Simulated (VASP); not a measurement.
# YAl3 (P1) in VASP: a series of runs

Runs on YAl3. Level: r2SCAN. Tasks: single point.

All numbers are computed with VASP 6.6.1; they aren't measurements. Logs are shortened: lines on timing, memory, paths and dates and some standing lists are left out, and cuts for length are marked.

### Step 1. The cell of the first run

The typed cell holds 4 atoms: a = 4.183 Å, b = 4.225 Å, c = 4.306 Å, α = 89.03°, β = 88.66°, γ = 90.37°.

### Step 2. Single point, r2SCAN

POSCAR reads:

```
YAl3
1.0
    4.1828300000     -0.0139700000      0.0497900000
   -0.0139700000      4.2248700000      0.0363000000
    0.0497900000      0.0363000000      4.3052800000
Y Al
1 3
Direct
    0.9679300000      0.9924900000      0.0080700000
    0.0011138606      0.5038200264      0.4979083905
    0.4781200000      0.4965600000      0.0003100000
    0.4772300000      0.9894000000      0.4893600000
```

INCAR.step1 reads:

```
SYSTEM = YAl3
PREC     = Accurate       ! precision mode
ENCUT    = 520            ! plane-wave cutoff, eV
ISMEAR   = -1             ! smearing method
SIGMA    = 0.15           ! smearing width, eV
LREAL    = .False.        ! projectors in reciprocal space
LASPH    = .True.         ! aspherical terms in the spheres
NELM     = 80             ! most SCF steps
NBANDS   = 18             ! bands
GGA      = PE             ! functional
ALGO     = Normal         ! electronic algorithm
EDIFF    = 1E-4           ! SCF threshold, eV
LWAVE    = .True.         ! write WAVECAR
LCHARG   = .False.        ! write CHGCAR
```

INCAR.step2 reads:

```
SYSTEM = YAl3
PREC     = Accurate       ! precision mode
ENCUT    = 520            ! plane-wave cutoff, eV
EDIFF    = 1E-7           ! SCF threshold, eV
ISMEAR   = -1             ! smearing method
SIGMA    = 0.15           ! smearing width, eV
LREAL    = .False.        ! projectors in reciprocal space
LASPH    = .True.         ! aspherical terms in the spheres
NELM     = 80             ! most SCF steps
ALGO     = Normal         ! electronic algorithm
ISIF     = 2              ! what is computed and relaxed
LWAVE    = .False.        ! write WAVECAR
LCHARG   = .False.        ! write CHGCAR
METAGGA  = R2SCAN         ! meta-GGA
LMIXTAU  = .True.       
NBANDS   = 18             ! bands
ISTART   = 1
```

KPOINTS reads:

```
Automatic mesh
0
Gamma
  4 4 4
  0 0 0
```

Potentials or basis: VASP PAW PBE potentials, release 64 (Y_sv, Al).

Started as:

```console
$ cat potpaw_PBE.64/Y_sv/POTCAR potpaw_PBE.64/Al/POTCAR > POTCAR
$ cp INCAR.step1 INCAR
$ mpirun -np 1 vasp_std > vasp.out
$ cp INCAR.step2 INCAR
$ mpirun -np 1 vasp_std > vasp.out
```

OUTCAR:

```text
SYSTEM = YAl3
   PREC = Accurate
   ENCUT = 520
   EDIFF = 1E-7
   ISMEAR = -1
   LREAL = .False.
   LASPH = .True.
   NELM = 80
   ISIF = 2
   METAGGA = R2SCAN
   ISTART = 1

 ion  position               nearest neighbor table
   1  0.968  0.992  0.008-   4 2.88   3 2.92   2 2.93   3 2.97   3 3.00   3 3.00   4 3.01   2 3.04
                             2 3.05   4 3.05   2 3.05   4 3.07
   2  0.001  0.504  0.498-   4 2.85   3 2.89   1 2.93   4 2.96   3 2.98   4 3.01   3 3.04   1 3.04
                             1 3.05   1 3.05   4 3.08   3 3.10
   3  0.478  0.497  0.000-   2 2.89   1 2.92   1 2.97   2 2.98   4 2.98   4 2.99   1 3.00   4 3.00
                             1 3.00   2 3.04   4 3.10   2 3.10
   4  0.477  0.989  0.489-   2 2.85   1 2.88   2 2.96   3 2.98   3 2.99   3 3.00   1 3.01   2 3.01
                             1 3.05   1 3.07   2 3.08   3 3.10

  LATTYP: Found a triclinic cell.
 ALAT       =     5.9260850481
 B/A-ratio  =     0.7058875494
 C/A-ratio  =     1.6113132355
 COS(alpha) =     0.0047771789
 COS(beta)  =     0.6397569251
 COS(gamma) =     0.7012223784

  Lattice vectors:

 A1 = (  -4.1688600000,  -4.2109000000,  -0.0860900000)
 A2 = (  -4.1828300000,   0.0139700000,  -0.0497900000)
 A3 = (  -0.0218500000,  -8.4860400000,  -4.3778800000)

Analysis of symmetry for initial positions (statically):
=====================================================================
 Subroutine PRICEL returns:
 Original cell was already a primitive cell.

 Routine SETGRP: Setting up the symmetry group for a
 triclinic supercell.

 Subroutine GETGRP returns: Found  1 space group operations
 (whereof  1 operations were pure point group operations)
 out of a pool of  2 trial point group operations.

The static configuration has the point symmetry C_1 .

Analysis of symmetry for dynamics (positions and initial velocities):
=====================================================================
 Subroutine PRICEL returns:
 Original cell was already a primitive cell.

 Routine SETGRP: Setting up the symmetry group for a
 triclinic supercell.

 Subroutine GETGRP returns: Found  1 space group operations
 (whereof  1 operations were pure point group operations)
 out of a pool of  2 trial point group operations.

The dynamic configuration has the point symmetry C_1 .

 Subroutine INISYM returns: Found  1 space group operations
 (whereof  1 operations are pure point group operations),
 and found     1 'primitive' translations

----------------------------------------------------------------------------------------

                                     Primitive cell

  volume of cell :      76.0657

  direct lattice vectors                    reciprocal lattice vectors
     4.182830000 -0.013970000  0.049790000     0.239108308  0.000814456 -0.002772123
    -0.013970000  4.224870000  0.036300000     0.000814456  0.236713596 -0.002005272
     0.049790000  0.036300000  4.305280000    -0.002772123 -0.002005272  0.232321897

  length of vectors
     4.183149652  4.225049037  4.305720917     0.239125763  0.236723490  0.232347088

  position of ions in fractional coordinates (direct lattice)
     0.967930000  0.992490000  0.008070000
     0.001113861  0.503820026  0.497908391
     0.478120000  0.496560000  0.000310000
     0.477230000  0.989400000  0.489360000

  ion indices of the primitive-cell ions
   primitive index   ion index
                 1           1
                 2           2
                 3           3
                 4           4

----------------------------------------------------------------------------------------

 KPOINTS: Automatic mesh

Automatic generation of k-mesh.
 Grid dimensions read from file:
 generate k-points for:    4    4    4

 Generating k-lattice:

  Cartesian coordinates                     Fractional coordinates (reciprocal lattice)
     0.059777077  0.000203614 -0.000693031     0.250000000  0.000000000  0.000000000
     0.000203614  0.059178399 -0.000501318    -0.000000000  0.250000000  0.000000000
    -0.000693031 -0.000501318  0.058080474     0.000000000  0.000000000  0.250000000

  Length of vectors
     0.059781441  0.059180873  0.058086772

  Shift w.r.t. Gamma in fractional coordinates (k-lattice)
     0.000000000  0.000000000  0.000000000

 Subroutine IBZKPT returns following result:
 ===========================================

 Found     36 irreducible k-points:

 Following reciprocal coordinates:
            Coordinates               Weight
  0.000000  0.000000  0.000000      1.000000
  0.250000 -0.000000  0.000000      2.000000
  0.500000 -0.000000  0.000000      1.000000
 -0.000000  0.250000  0.000000      2.000000
  0.250000  0.250000  0.000000      2.000000
  0.500000  0.250000  0.000000      2.000000
[... 16 lines left out ...]
  0.000000 -0.250000  0.250000      2.000000
  0.250000 -0.250000  0.250000      2.000000
 [... further k-points ...]
   k-points           NKPTS =     36   k-points in BZ     NKDIM =     36   number of bands    NBANDS=     18
   number of dos      NEDOS =    301   number of ions     NIONS =      4
   total plane-waves  NPLWV =  32768
   dimension x,y,z NGX =    32 NGY =   32 NGZ =   32
   dimension x,y,z NGXF=    64 NGYF=   64 NGZF=   64
   ions per type =               1   3
   NGX,Y,Z   is equivalent  to a cutoff of  12.72, 12.59, 12.36 a.u.
   NGXF,Y,Z  is equivalent  to a cutoff of  25.43, 25.18, 24.71 a.u.
 SYSTEM =  YAl3
   PREC   = accura    normal or accurate (medium, high low for compatibility)
   ISTART =      1    job   : 0-new  1-cont  2-samecut
   ICHARG =      0    charge: 1-file 2-atom 10-const
   ISPIN  =      1    spin polarized calculation?
   LNONCOLLINEAR =      F non collinear calculations
   LSORBIT =      F    spin-orbit coupling
   LASPH  =      T    aspherical Exc in radial PAW
   ENCUT  =  520.0 eV  38.22 Ry    6.18 a.u.   7.78  7.86  8.01*2*pi/ulx,y,z
   NELM   =     80;   NELMIN=  2; NELMDL=  0     # of ELM steps
   EDIFF  = 0.1E-06   stopping-criterion for ELM
   LREAL  =      F    real-space projection
   EDIFFG = 0.1E-05   stopping-criterion for IOM
   NSW    =      0    number of steps for IOM
   IBRION =     -1    ionic relax: 0-MD 1-quasi-New 2-CG
   NFREE  =      0    steps in history (QN), initial steepest desc. (CG)
   ISIF   =      2    stress and relaxation
   ISYM   =      2    0-nonsym 1-usesym 2-fastsym
   POTIM  = 0.5000    time-step for ionic-motion
   TEBEG  =    0.0;   TEEND  =   0.0 temperature during run
   PSTRESS=    0.0 pullay stress
   NELECT =      20.0000    total number of electrons
   NUPDOWN=      -1.0000    fix difference up-down
   EMIN   =  10.00;   EMAX   =-10.00  energy-range for DOS
   EFERMI =   0.00;   METHOD = LEGACY
   ISMEAR =    -1;   SIGMA  =   0.15  broadening in eV -4-tet -1-fermi 0-gaus
   EFERMI_NEDOS =   21; number of points for ismear=-14 and -15
   IALGO  =     38    algorithm
   IMIX   =      4    mixing-type and parameters
     AMIX     =   0.40;   BMIX     =  1.00
     AMIX_MAG =   1.60;   BMIX_MAG =  1.00
  volume/ion in A,a.u.               =      19.02       128.33
  Fermi-wavevector in a.u.,A,eV,Ry     =   1.048790  1.981926 14.965876  1.099961
  Thomas-Fermi vector in A             =   2.183726
   LORBIT       =      0    0 simple, 1 ext, 2 COOP (PROOUT), +10 PAW based schemes
   METAGGA = R2SCAN    functional components
   LHFCALC =     F    Hartree Fock is set to
   AEXX    =    0.0000 exact exchange contribution
   IVDW    =     0    specifies the selected vdW correction
   LEPSILON=     F    determine dielectric tensor
   LRPA    =     F    only Hartree local field effects (RPA)
 non-spin polarized calculation
  energy-cutoff  :      520.00
  volume of cell :       76.07
 maximum number of plane-waves:      2061
   NGX = 15   NGY = 15   NGZ = 17

 number of electron      20.0000000 magnetization

 Free energy of the ion-electron system (eV)
  ---------------------------------------------------
  ext. energy  EPLUGINS =         0.00000000
  ---------------------------------------------------
  free energy    TOTEN  =       -42.13638404 eV

  energy without entropy =      -41.98674034  energy(sigma->0) =      -42.06156219

 E-fermi :   6.5138     XC(G=0): -10.9219

 val. band max:        6.4945922853   @ k =   0.2500   0.2500   0.0000
 cond. band min:       6.5147003406   @ k =   0.0000   0.2500   0.5000
 fundamental gap:      0.0201080554
 Fermi energy:         6.5138095699

 k-point     1 :       0.0000    0.0000    0.0000
  band No.  band energies     occupation
      1     -36.7729      2.00000
      2     -16.2679      2.00000
      3     -16.2449      2.00000
      4     -16.2376      2.00000
      5      -3.4425      2.00000
      6       3.3851      2.00000
[... 10 lines left out ...]
     17      11.3972      0.00000
     18      12.4086      0.00000

 k-point     2 :       0.2500   -0.0000    0.0000
  band No.  band energies     occupation
      1     -36.7707      2.00000
      2     -16.3017      2.00000
      3     -16.2593      2.00000
      4     -16.2395      2.00000
      5      -2.8175      2.00000
      6       1.5492      2.00000
[... 10 lines left out ...]
     17      12.6432      0.00000
     18      12.9154      0.00000

 k-point     3 :       0.5000   -0.0000    0.0000
  band No.  band energies     occupation
      1     -36.7685      2.00000
      2     -16.3608      2.00000
      3     -16.2545      2.00000
      4     -16.2340      2.00000
      5      -1.3695      2.00000
      6      -0.6954      2.00000
[... 10 lines left out ...]
     17      11.7161      0.00000
     18      12.1676      0.00000

 k-point     4 :      -0.0000    0.2500    0.0000
  band No.  band energies     occupation
      1     -36.7710      2.00000
      2     -16.3028      2.00000
      3     -16.2611      2.00000
      4     -16.2328      2.00000
      5      -2.8297      2.00000
      6       1.4560      2.00000
[... 10 lines left out ...]
     17      12.6425      0.00000
     18      13.0633      0.00000

 k-point     5 :       0.2500    0.2500    0.0000
  band No.  band energies     occupation
      1     -36.7688      2.00000
      2     -16.2997      2.00000
      3     -16.2897      2.00000
      4     -16.2529      2.00000
      5      -2.2424      2.00000
      6       1.8564      2.00000
[... 10 lines left out ...]
     17      11.0155      0.00000
     18      12.8021      0.00000

 k-point     6 :       0.5000    0.2500    0.0000
  band No.  band energies     occupation
      1     -36.7666      2.00000
      2     -16.3514      2.00000
      3     -16.2870      2.00000
      4     -16.2480      2.00000
      5      -1.0095      2.00000
      6      -0.0669      2.00000
[... 307 lines left out ...]
 k-point    21 :       0.5000    0.5000    0.2500
  band No.  band energies     occupation
      1     -36.7634      2.00000
      2     -16.3354      2.00000
      3     -16.3297      2.00000
      4     -16.2834      2.00000
      5       0.1299      2.00000
      6       1.2588      2.00000
[... 10 lines left out ...]
     17      11.6272      0.00000
     18      14.1008      0.00000

 k-point    22 :      -0.2500    0.5000    0.2500
  band No.  band energies     occupation
      1     -36.7655      2.00000
      2     -16.3400      2.00000
      3     -16.2960      2.00000
      4     -16.2764      2.00000
      5      -0.6324      2.00000
      6       0.4261      2.00000
[... 10 lines left out ...]
     17      12.3460      0.00000
     18      13.3258      0.00000

 k-point    23 :       0.0000   -0.2500    0.2500
  band No.  band energies     occupation
      1     -36.7695      2.00000
      2     -16.3099      2.00000
      3     -16.2932      2.00000
      4     -16.2302      2.00000
      5      -2.2626      2.00000
      6       1.6616      2.00000
[... 10 lines left out ...]
     17      10.9955      0.00000
     18      12.8638      0.00000

 k-point    24 :       0.2500   -0.2500    0.2500
  band No.  band energies     occupation
      1     -36.7674      2.00000
      2     -16.3022      2.00000
      3     -16.2884      2.00000
      4     -16.2834      2.00000
      5      -1.7605      2.00000
      6       1.9381      2.00000
[... 10 lines left out ...]
     17      12.6546      0.00000
     18      12.9476      0.00000

 [... further k-points ...]

------------------------ aborting loop because EDIFF is reached ----------------------------------------

  FORCE on cell =-STRESS in cart. coord.  units (eV):
  Direction    XX          YY          ZZ          XY          YZ          ZX
  --------------------------------------------------------------------------------------
  -------------------------------------------------------------------------------------
  Total        1.2694750      0.6751566     -0.1219596      0.2327827     -0.3412669     -0.5600683
  in kB       26.7390580     14.2208798     -2.5688460      4.9031221     -7.1881340    -11.7967646
  external PRESSURE =      12.7970306 kB  Pullay stress =       0.0000000 kB

 VOLUME and BASIS-vectors are now :
 -----------------------------------------------------------------------------
  energy-cutoff  :      520.00
  volume of cell :       76.07
      direct lattice vectors                 reciprocal lattice vectors
     4.182830000 -0.013970000  0.049790000     0.239108308  0.000814456 -0.002772123
    -0.013970000  4.224870000  0.036300000     0.000814456  0.236713596 -0.002005272
     0.049790000  0.036300000  4.305280000    -0.002772123 -0.002005272  0.232321897

 POSITION                                       TOTAL-FORCE (eV/Angst)
 -----------------------------------------------------------------------------------
      4.03522      4.17991      0.11896         0.611495      0.330036     -0.685014
      0.02241      2.14663      2.16198        -0.327900     -0.326114      0.244052
      1.99297      2.09123      0.04317        -0.153072     -0.112444     -0.047451
      2.00672      4.19118      2.16651        -0.130522      0.108522      0.488413
 -----------------------------------------------------------------------------------
    total drift:                                0.000131      0.000107      0.000099

  FREE ENERGIE OF THE ION-ELECTRON SYSTEM (eV)
  ---------------------------------------------------
  free  energy   TOTEN  =       -42.1363840450 eV

  energy  without entropy=      -41.9867403406  energy(sigma->0) =      -42.06156219
```

Run time: 95 s. Hardware: 1 thread of Intel Xeon 8481C, shared host; peak memory 0.22 GiB.

What came out:

```yaml
Free_energy: -42.1364 eV
Pressure: 1.3 GPa
Largest_force: 0.976 eV/Å
Band_gap_on_the_k_mesh: zero (bands 10 and 11 overlap by 2.74 eV)
```

Forces on the atoms (eV/Å):
```
Y    0.611  0.330 -0.685
Al  -0.328 -0.326  0.244
Al  -0.153 -0.112 -0.047
Al  -0.131  0.109  0.488
```

Caveat: the k points lie up to 0.38 Å⁻¹ apart, too coarse for converged energies and pressures of a metal; the PAW data sets were made with another functional, which shifts forces and pressure a little.

### Step 3. Single point, r2SCAN

POSCAR: that of step 2 with these lines changed.

```diff
@@ -9,3 +9,3 @@
     0.9679300000      0.9924900000      0.0080700000
-    0.0011138606      0.5038200264      0.4979083905
+    0.0010861394      0.5037999736      0.5002316095
     0.4781200000      0.4965600000      0.0003100000
```

INCAR.step1 reads:

```
PREC = Accurate
ENCUT = 520
ISMEAR = -1
SIGMA = 0.15
LREAL = False
LASPH = True
NELM = 60
NBANDS = 18
GGA = PE
ALGO = Normal
EDIFF = 1E-4
LWAVE = True
LCHARG = False
```

INCAR.step2 reads:

```
PREC = Accurate
ENCUT = 520
EDIFF = 1E-6
ISMEAR = -1
SIGMA = 0.15
LREAL = False
LASPH = True
NELM = 60
ALGO = Normal
ISIF = 2
LWAVE = False
LCHARG = False
METAGGA = R2SCAN
LMIXTAU = True
NBANDS = 18
ISTART = 1
```

KPOINTS reads:

```
Automatic mesh
0
Gamma
  4 4 4
```

Potentials or basis: VASP PAW PBE potentials, release 64 (Y_sv, Al).

Started as:

```console
$ cat potpaw_PBE.64/Y_sv/POTCAR potpaw_PBE.64/Al/POTCAR > POTCAR
$ cp INCAR.step1 INCAR
$ mpirun -np 1 vasp_std > vasp.out
$ cp INCAR.step2 INCAR
$ mpirun -np 1 vasp_std > vasp.out
```

Wall time 1.9 min (1 thread of Intel Xeon 8481C, shared host); peak memory 0.22 GiB.

The run converged. Its results:

* Free energy: -42.1385 eV
* Pressure: 1.3 GPa
* Largest force: 0.941 eV/Å
* Band gap on the k mesh: zero (bands 10 and 11 overlap by 2.74 eV)

Forces in eV/Å, atoms in the order of the input:
```
Y    0.612  0.325 -0.636
Al  -0.325 -0.322  0.184
Al  -0.156 -0.113 -0.038
Al  -0.131  0.109  0.491
```

Stress tensor (GPa, compression positive):
```
 2.67  0.49 -1.17
 0.49  1.41 -0.70
-1.17 -0.70 -0.27
```

Levels at points of the mesh, in eV from the Fermi level:
```csv
k point,band 8,band 9,band 10,band 11,band 12,band 13
"(0.00, 0.00, 0.00)",-1.87,-1.62,-1.45,1.73,1.80,1.92
"(0.50, 0.00, 0.00)",-1.90,-1.77,0.20,1.13,1.31,1.72
"(0.00, 0.50, 0.00)",-1.77,-1.74,0.27,1.12,1.36,1.70
"(0.50, 0.50, 0.00)",-4.26,-0.82,-0.76,0.92,1.38,3.04
"(0.00, 0.00, 0.50)",-1.80,-1.67,0.41,1.28,1.38,1.69
"(0.50, 0.00, 0.50)",-4.26,-0.76,-0.55,1.10,1.65,2.98
"(0.00, 0.50, 0.50)",-4.27,-0.64,-0.53,1.13,1.93,3.00
"(0.50, 0.50, 0.50)",-4.36,-2.64,-2.48,-2.33,1.93,4.00
```

Caveat: the k points lie up to 0.38 Å⁻¹ apart, too coarse for converged energies and pressures of a metal; the PAW data sets were made with another functional, which shifts forces and pressure a little.

(Continued in part 2 of 2.)

The gap in the log of VASP goes by the Fermi energy; the results here count the filled bands.